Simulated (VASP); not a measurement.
# ScAu2 (I4/mmm) in VASP: single point with r2SCAN

Aim: the single point of ScAu2 with r2SCAN.

Everything below comes from runs of VASP 6.6.1. Logs are shortened: lines on timing, memory, paths and dates and some standing lists are left out, and cuts for length are marked.

## 1. The cell of the first run

It takes space group I4/mmm (No. 139, tetragonal). Conventional cell: a = 3.544 Å, b = 3.544 Å, c = 8.777 Å, α = 90.00°, β = 90.00°, γ = 90.00°. Sc (site symmetry 4/mmm) has 10 Au at 2.89 to 2.96 Å and 4 Sc at 3.54 Å within 3.8 Å. Within 3.8 Å of Au (site symmetry 4mm) lie 9 Au at 2.86 to 3.54 Å and 5 Sc at 2.89 to 2.96 Å.

## 2. Single point, r2SCAN

Input file POSCAR:

```
ScAu2
1.0
   -1.7720936272      1.7720936272      4.3885050340
    1.7720936272     -1.7720936272      4.3885050340
    1.7720936272      1.7720936272     -4.3885050340
Sc Au
1 2
Direct
    0.0000000000      0.0000000000      0.0000000000
    0.6631085300      0.6631085300      0.0000000000
    0.3368914700      0.3368914700      0.0000000000
```

Input file INCAR.step1:

```
SYSTEM = ScAu2
  PREC = Accurate
  ENCUT = 520
  ISMEAR = -1
  SIGMA = 0.03
  LREAL = .FALSE.
  LASPH = .TRUE.
  NELM = 100
  NBANDS = 24
  GGA = PE
  ALGO = Normal
  EDIFF = 1E-4
  LWAVE = .TRUE.
  LCHARG = .FALSE.
```

Input file INCAR.step2:

```
SYSTEM = ScAu2
  PREC = Accurate
  ENCUT = 520
  EDIFF = 1E-6
  ISMEAR = -1
  SIGMA = 0.03
  LREAL = .FALSE.
  LASPH = .TRUE.
  NELM = 100
  ALGO = Normal
  ISIF = 2
  LWAVE = .FALSE.
  LCHARG = .TRUE.
  METAGGA = R2SCAN
  LMIXTAU = .TRUE.
  LELF = .TRUE.
  LVHAR = .TRUE.
  NBANDS = 24
  ISTART = 1
```

Input file KPOINTS:

```
regular mesh
0
G
  13 13 13
  0 0 0
```

Potentials or basis: VASP PAW PBE potentials, release 64 (Sc_sv, Au).

Started as:

```sh
> cat potpaw_PBE.64/Sc_sv/POTCAR potpaw_PBE.64/Au/POTCAR > POTCAR
> cp INCAR.step1 INCAR
> mpirun -np 1 vasp_std > vasp.out
> cp INCAR.step2 INCAR
> mpirun -np 1 vasp_std > vasp.out
```

OUTCAR:

```text
SYSTEM = ScAu2
   PREC = Accurate
   ENCUT = 520
   EDIFF = 1E-6
   ISMEAR = -1
   LREAL = .FALSE.
   LASPH = .TRUE.
   NELM = 100
   ISIF = 2
   METAGGA = R2SCAN
   ISTART = 1

 ion  position               nearest neighbor table
   1  0.000  0.000  0.000-   2 2.89   2 2.89   2 2.89   3 2.89   2 2.89   3 2.89   3 2.89   3 2.89
                             2 2.96   3 2.96
   2  0.663  0.663  0.000-   3 2.86   1 2.89   1 2.89   1 2.89   1 2.89   3 2.93   3 2.93   3 2.93
                             3 2.93   1 2.96
   3  0.337  0.337  0.000-   2 2.86   1 2.89   1 2.89   1 2.89   1 2.89   2 2.93   2 2.93   2 2.93
                             2 2.93   1 2.96

  LATTYP: Found a body centered tetragonal cell.
 ALAT       =     3.5441872544
 C/A-ratio  =     2.4764521279

  Lattice vectors:

 A1 = (  -1.7720936272,   1.7720936272,   4.3885050340)
 A2 = (   1.7720936272,  -1.7720936272,   4.3885050340)
 A3 = (   1.7720936272,   1.7720936272,  -4.3885050340)

Analysis of symmetry for initial positions (statically):
=====================================================================
 Subroutine PRICEL returns:
 Original cell was already a primitive cell.

 Routine SETGRP: Setting up the symmetry group for a
 body centered tetragonal supercell.

 Subroutine GETGRP returns: Found 16 space group operations
 (whereof 16 operations were pure point group operations)
 out of a pool of 16 trial point group operations.

The static configuration has the point symmetry D_4h.

Analysis of symmetry for dynamics (positions and initial velocities):
=====================================================================
 Subroutine PRICEL returns:
 Original cell was already a primitive cell.

 Routine SETGRP: Setting up the symmetry group for a
 body centered tetragonal supercell.

 Subroutine GETGRP returns: Found 16 space group operations
 (whereof 16 operations were pure point group operations)
 out of a pool of 16 trial point group operations.

The dynamic configuration has the point symmetry D_4h.

 Subroutine INISYM returns: Found 16 space group operations
 (whereof 16 operations are pure point group operations),
 and found     1 'primitive' translations

----------------------------------------------------------------------------------------

                                     Primitive cell

  volume of cell :      55.1252

  direct lattice vectors                    reciprocal lattice vectors
    -1.772093627  1.772093627  4.388505034     0.000000000  0.282152135  0.113934015
     1.772093627 -1.772093627  4.388505034     0.282152135  0.000000000  0.113934015
     1.772093627  1.772093627 -4.388505034     0.282152135  0.282152135  0.000000000

  length of vectors
     5.053672732  5.053672732  5.053672732     0.304287343  0.304287343  0.399023376

  position of ions in fractional coordinates (direct lattice)
     0.000000000  0.000000000  0.000000000
     0.663108530  0.663108530  0.000000000
     0.336891470  0.336891470  0.000000000

  ion indices of the primitive-cell ions
   primitive index   ion index
                 1           1
                 2           2
                 3           3

----------------------------------------------------------------------------------------

 KPOINTS: regular mesh

Automatic generation of k-mesh.
 Grid dimensions read from file:
 generate k-points for:   13   13   13

 Generating k-lattice:

  Cartesian coordinates                     Fractional coordinates (reciprocal lattice)
     0.000000000  0.021704010  0.008764155     0.076923077  0.000000000  0.000000000
     0.021704010  0.000000000  0.008764155     0.000000000  0.076923077  0.000000000
     0.021704010  0.021704010  0.000000000     0.000000000  0.000000000  0.076923077

  Length of vectors
     0.023406719  0.023406719  0.030694106

  Shift w.r.t. Gamma in fractional coordinates (k-lattice)
     0.000000000  0.000000000  0.000000000

 Subroutine IBZKPT returns following result:
 ===========================================

 Found    196 irreducible k-points:

 Following reciprocal coordinates:
            Coordinates               Weight
  0.000000  0.000000  0.000000      1.000000
  0.076923  0.000000  0.000000      8.000000
  0.153846  0.000000  0.000000      8.000000
  0.230769  0.000000 -0.000000      8.000000
  0.307692  0.000000  0.000000      8.000000
  0.384615  0.000000  0.000000      8.000000
[... 16 lines left out ...]
  0.384615  0.153846  0.000000     16.000000
  0.461538  0.153846  0.000000     16.000000
 [... further k-points ...]
   k-points           NKPTS =    196   k-points in BZ     NKDIM =    196   number of bands    NBANDS=     24
   number of dos      NEDOS =    301   number of ions     NIONS =      3
   total plane-waves  NPLWV =  64000
   dimension x,y,z NGX =    40 NGY =   40 NGZ =   40
   dimension x,y,z NGXF=    80 NGYF=   80 NGZF=   80
   ions per type =               1   2
   NGX,Y,Z   is equivalent  to a cutoff of  13.16, 13.16, 13.16 a.u.
   NGXF,Y,Z  is equivalent  to a cutoff of  26.32, 26.32, 26.32 a.u.
 SYSTEM =  ScAu2
   PREC   = accura    normal or accurate (medium, high low for compatibility)
   ISTART =      1    job   : 0-new  1-cont  2-samecut
   ICHARG =      0    charge: 1-file 2-atom 10-const
   ISPIN  =      1    spin polarized calculation?
   LNONCOLLINEAR =      F non collinear calculations
   LSORBIT =      F    spin-orbit coupling
   LASPH  =      T    aspherical Exc in radial PAW
   ENCUT  =  520.0 eV  38.22 Ry    6.18 a.u.   9.40  9.40  9.40*2*pi/ulx,y,z
   NELM   =    100;   NELMIN=  2; NELMDL=  0     # of ELM steps
   EDIFF  = 0.1E-05   stopping-criterion for ELM
   LREAL  =      F    real-space projection
   EDIFFG = 0.1E-04   stopping-criterion for IOM
   NSW    =      0    number of steps for IOM
   IBRION =     -1    ionic relax: 0-MD 1-quasi-New 2-CG
   NFREE  =      0    steps in history (QN), initial steepest desc. (CG)
   ISIF   =      2    stress and relaxation
   ISYM   =      2    0-nonsym 1-usesym 2-fastsym
   POTIM  = 0.5000    time-step for ionic-motion
   TEBEG  =    0.0;   TEEND  =   0.0 temperature during run
   PSTRESS=    0.0 pullay stress
   NELECT =      33.0000    total number of electrons
   NUPDOWN=      -1.0000    fix difference up-down
   EMIN   =  10.00;   EMAX   =-10.00  energy-range for DOS
   EFERMI =   0.00;   METHOD = LEGACY
   ISMEAR =    -1;   SIGMA  =   0.03  broadening in eV -4-tet -1-fermi 0-gaus
   EFERMI_NEDOS =   21; number of points for ismear=-14 and -15
   IALGO  =     38    algorithm
   IMIX   =      4    mixing-type and parameters
     AMIX     =   0.40;   BMIX     =  1.00
     AMIX_MAG =   1.60;   BMIX_MAG =  1.00
  volume/ion in A,a.u.               =      18.38       124.00
  Fermi-wavevector in a.u.,A,eV,Ry     =   1.379737  2.607324 25.901043  1.903673
  Thomas-Fermi vector in A             =   2.504678
   LORBIT       =      0    0 simple, 1 ext, 2 COOP (PROOUT), +10 PAW based schemes
   METAGGA = R2SCAN    functional components
   LHFCALC =     F    Hartree Fock is set to
   AEXX    =    0.0000 exact exchange contribution
   IVDW    =     0    specifies the selected vdW correction
   LEPSILON=     F    determine dielectric tensor
   LRPA    =     F    only Hartree local field effects (RPA)
 non-spin polarized calculation
  energy-cutoff  :      520.00
  volume of cell :       55.13
 maximum number of plane-waves:      1513
 NGX is ok and might be reduce to    40
   NGX = 19   NGY = 19   NGZ = 19

 number of electron      33.0000000 magnetization

 Free energy of the ion-electron system (eV)
  ---------------------------------------------------
  ext. energy  EPLUGINS =         0.00000000
  ---------------------------------------------------
  free energy    TOTEN  =      -115.20780877 eV

  energy without entropy =     -115.20486390  energy(sigma->0) =     -115.20633633

 E-fermi :   7.8068     XC(G=0): -12.7800

 val. band max:        7.7875796549   @ k =  -0.2308  -0.4615   0.1538
 cond. band min:       7.8146933184   @ k =  -0.0769   0.3846   0.0769
 fundamental gap:      0.0271136635
 Fermi energy:         7.8068165180

 k-point     1 :       0.0000    0.0000    0.0000
  band No.  band energies     occupation
      1     -44.2219      2.00000
      2     -21.8741      2.00000
      3     -21.8424      2.00000
      4     -21.8424      2.00000
      5      -1.2526      2.00000
      6       1.7177      2.00000
[... 16 lines left out ...]
     23      17.5114      0.00000
     24      17.5114      0.00000

 k-point     2 :       0.0769    0.0000    0.0000
  band No.  band energies     occupation
      1     -44.2215      2.00000
      2     -21.8735      2.00000
      3     -21.8483      2.00000
      4     -21.8420      2.00000
      5      -1.1470      2.00000
      6       1.7308      2.00000
[... 16 lines left out ...]
     23      16.0102      0.00000
     24      17.2403      0.00000

 k-point     3 :       0.1538    0.0000    0.0000
  band No.  band energies     occupation
      1     -44.2202      2.00000
      2     -21.8718      2.00000
      3     -21.8645      2.00000
      4     -21.8408      2.00000
      5      -0.8389      2.00000
      6       1.7316      2.00000
[... 16 lines left out ...]
     23      14.2878      0.00000
     24      16.4951      0.00000

 k-point     4 :       0.2308    0.0000   -0.0000
  band No.  band energies     occupation
      1     -44.2185      2.00000
      2     -21.8875      2.00000
      3     -21.8692      2.00000
      4     -21.8390      2.00000
      5      -0.3583      2.00000
      6       1.6581      2.00000
[... 16 lines left out ...]
     23      14.0646      0.00000
     24      16.0666      0.00000

 k-point     5 :       0.3077    0.0000    0.0000
  band No.  band energies     occupation
      1     -44.2167      2.00000
      2     -21.9115      2.00000
      3     -21.8667      2.00000
      4     -21.8372      2.00000
      5       0.2267      2.00000
      6       1.4669      2.00000
[... 16 lines left out ...]
     23      14.2074      0.00000
     24      16.4764      0.00000

 k-point     6 :       0.3846    0.0000    0.0000
  band No.  band energies     occupation
      1     -44.2152      2.00000
      2     -21.9313      2.00000
      3     -21.8645      2.00000
      4     -21.8356      2.00000
      5       0.7728      2.00000
      6       1.2629      2.00000
[... 16 lines left out ...]
     23      14.2603      0.00000
     24      17.4070      0.00000
[... 379 lines left out ...]
 k-point    21 :       0.2308    0.1538    0.0000
  band No.  band energies     occupation
      1     -44.2169      2.00000
      2     -21.8851      2.00000
      3     -21.8682      2.00000
      4     -21.8601      2.00000
      5       0.1286      2.00000
      6       1.6822      2.00000
[... 16 lines left out ...]
     23      14.1239      0.00000
     24      15.4765      0.00000

 k-point    22 :       0.3077    0.1538    0.0000
  band No.  band energies     occupation
      1     -44.2152      2.00000
      2     -21.9087      2.00000
      3     -21.8658      2.00000
      4     -21.8580      2.00000
      5       0.6686      2.00000
      6       1.4854      2.00000
[... 16 lines left out ...]
     23      14.0852      0.00000
     24      15.5757      0.00000

 k-point    23 :       0.3846    0.1538    0.0000
  band No.  band energies     occupation
      1     -44.2137      2.00000
      2     -21.9282      2.00000
      3     -21.8636      2.00000
      4     -21.8563      2.00000
      5       1.1220      2.00000
      6       1.3522      2.00000
[... 16 lines left out ...]
     23      14.1541      0.00000
     24      15.6930      0.00000

 k-point    24 :       0.4615    0.1538    0.0000
  band No.  band energies     occupation
      1     -44.2129      2.00000
      2     -21.9392      2.00000
      3     -21.8622      2.00000
      4     -21.8553      2.00000
      5       1.2763      2.00000
      6       1.3428      2.00000
[... 16 lines left out ...]
     23      14.0812      0.00000
     24      16.0086      0.00000

 [... further k-points ...]

------------------------ aborting loop because EDIFF is reached ----------------------------------------

  FORCE on cell =-STRESS in cart. coord.  units (eV):
  Direction    XX          YY          ZZ          XY          YZ          ZX
  --------------------------------------------------------------------------------------
  -------------------------------------------------------------------------------------
  Total        0.0288664      0.0288664     -0.1475024      0.0000000      0.0000000      0.0000000
  in kB        0.8389835      0.8389835     -4.2870627      0.0000000      0.0000000      0.0000000
  external PRESSURE =      -0.8696985 kB  Pullay stress =       0.0000000 kB

 VOLUME and BASIS-vectors are now :
 -----------------------------------------------------------------------------
  energy-cutoff  :      520.00
  volume of cell :       55.13
      direct lattice vectors                 reciprocal lattice vectors
    -1.772093627  1.772093627  4.388505034     0.000000000  0.282152135  0.113934015
     1.772093627 -1.772093627  4.388505034     0.282152135  0.000000000  0.113934015
     1.772093627  1.772093627 -4.388505034     0.282152135  0.282152135  0.000000000

 POSITION                                       TOTAL-FORCE (eV/Angst)
 -----------------------------------------------------------------------------------
      0.00000      0.00000      0.00000         0.000000      0.000000     -0.000000
      0.00000      0.00000      5.82011         0.000000      0.000000      0.005328
      0.00000      0.00000      2.95690        -0.000000     -0.000000     -0.005328
 -----------------------------------------------------------------------------------
    total drift:                               -0.000000     -0.000000      0.000000

  FREE ENERGIE OF THE ION-ELECTRON SYSTEM (eV)
  ---------------------------------------------------
  free  energy   TOTEN  =      -115.2078087667 eV

  energy  without entropy=     -115.2048638959  energy(sigma->0) =     -115.20633633
```

Run time: 11 min. Hardware: 1 thread of Intel Xeon 6975P-C (Granite Rapids), shared host; peak memory 0.43 GiB.

Results:

- Free energy: -115.2078 eV
- Pressure: -0.1 GPa
- Largest force: 0.005 eV/Å
- Band gap on the k mesh: zero (an odd number of electrons rules out a gap without spin polarisation)

Forces in eV/Å, atoms in the order of the input:
```
Sc   0.000  0.000  0.000
Au   0.000  0.000  0.005
Au   0.000  0.000 -0.005
```

Caveat: the PAW data sets were made with another functional, which shifts forces and pressure a little; spin-orbit coupling is left out, which moves the levels of the heavy elements.

The gap in the log of VASP goes by the Fermi energy; the results here count the filled bands.